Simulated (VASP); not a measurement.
A run of VASP 6.6.1 is set up as follows.

File POSCAR:

```
GaIr
1.0
    3.0153303795      0.1884581487      0.1884581487
    0.1884581487      3.0153303795      0.1884581487
    0.1884581487      0.1884581487      3.0153303795
Ga Ir
1 1
Direct
    0.0000000000      0.0000000000      0.0000000000
    0.5000000000      0.5000000000      0.5000000000
```

The input INCAR.step1:

```
SYSTEM = GaIr
ALGO = Normal
EDIFF = 1E-4
ENCUT = 520
GGA = PE
ISMEAR = 0
LASPH = .True.
LCHARG = .False.
LREAL = .False.
LWAVE = .True.
NBANDS = 18
NELM = 100
PREC = Accurate
SIGMA = 0.15
```

Contents of INCAR.step2:

```
SYSTEM = GaIr
ALGO = Normal
EDIFF = 1E-6
ENCUT = 520
ISIF = 2
ISMEAR = 0
ISTART = 1
LASPH = .True.
LCHARG = .False.
LMIXTAU = .True.
LREAL = .False.
LWAVE = .False.
METAGGA = R2SCAN
NBANDS = 18
NELM = 100
PREC = Accurate
SIGMA = 0.15
```

Contents of KPOINTS:

```
k-points
0
Gamma
  18 18 18
  0 0 0
```

Potentials or basis: VASP PAW PBE potentials, release 64 (Ga_d, Ir).

Run with:

```bash
$ cat potpaw_PBE.64/Ga_d/POTCAR potpaw_PBE.64/Ir/POTCAR > POTCAR
$ cp INCAR.step1 INCAR
$ mpirun -np 1 vasp_std > vasp.out
$ cp INCAR.step2 INCAR
$ mpirun -np 1 vasp_std > vasp.out
```

Problem. Predict the pressure.

Solution. 14.1 GPa.

Problem. What does it give for the band gap on the k mesh?

Solution. Zero (bands 11 and 12 overlap by 0.96 eV).

Stress tensor (GPa, compression positive):
```
14.11 -7.17 -7.17
-7.17 14.11 -7.17
-7.17 -7.17 14.11
```

Caveat: the cell stands under pressure; the PAW data sets were made with another functional, which shifts forces and pressure a little; spin-orbit coupling is left out, which moves the levels of the heavy elements.

The r2SCAN single point behind this (2 atoms in its input) took 3.3 min on one MPI rank of Intel Xeon 6975P-C (Granite Rapids). The host was shared with other jobs, which can slow a run.
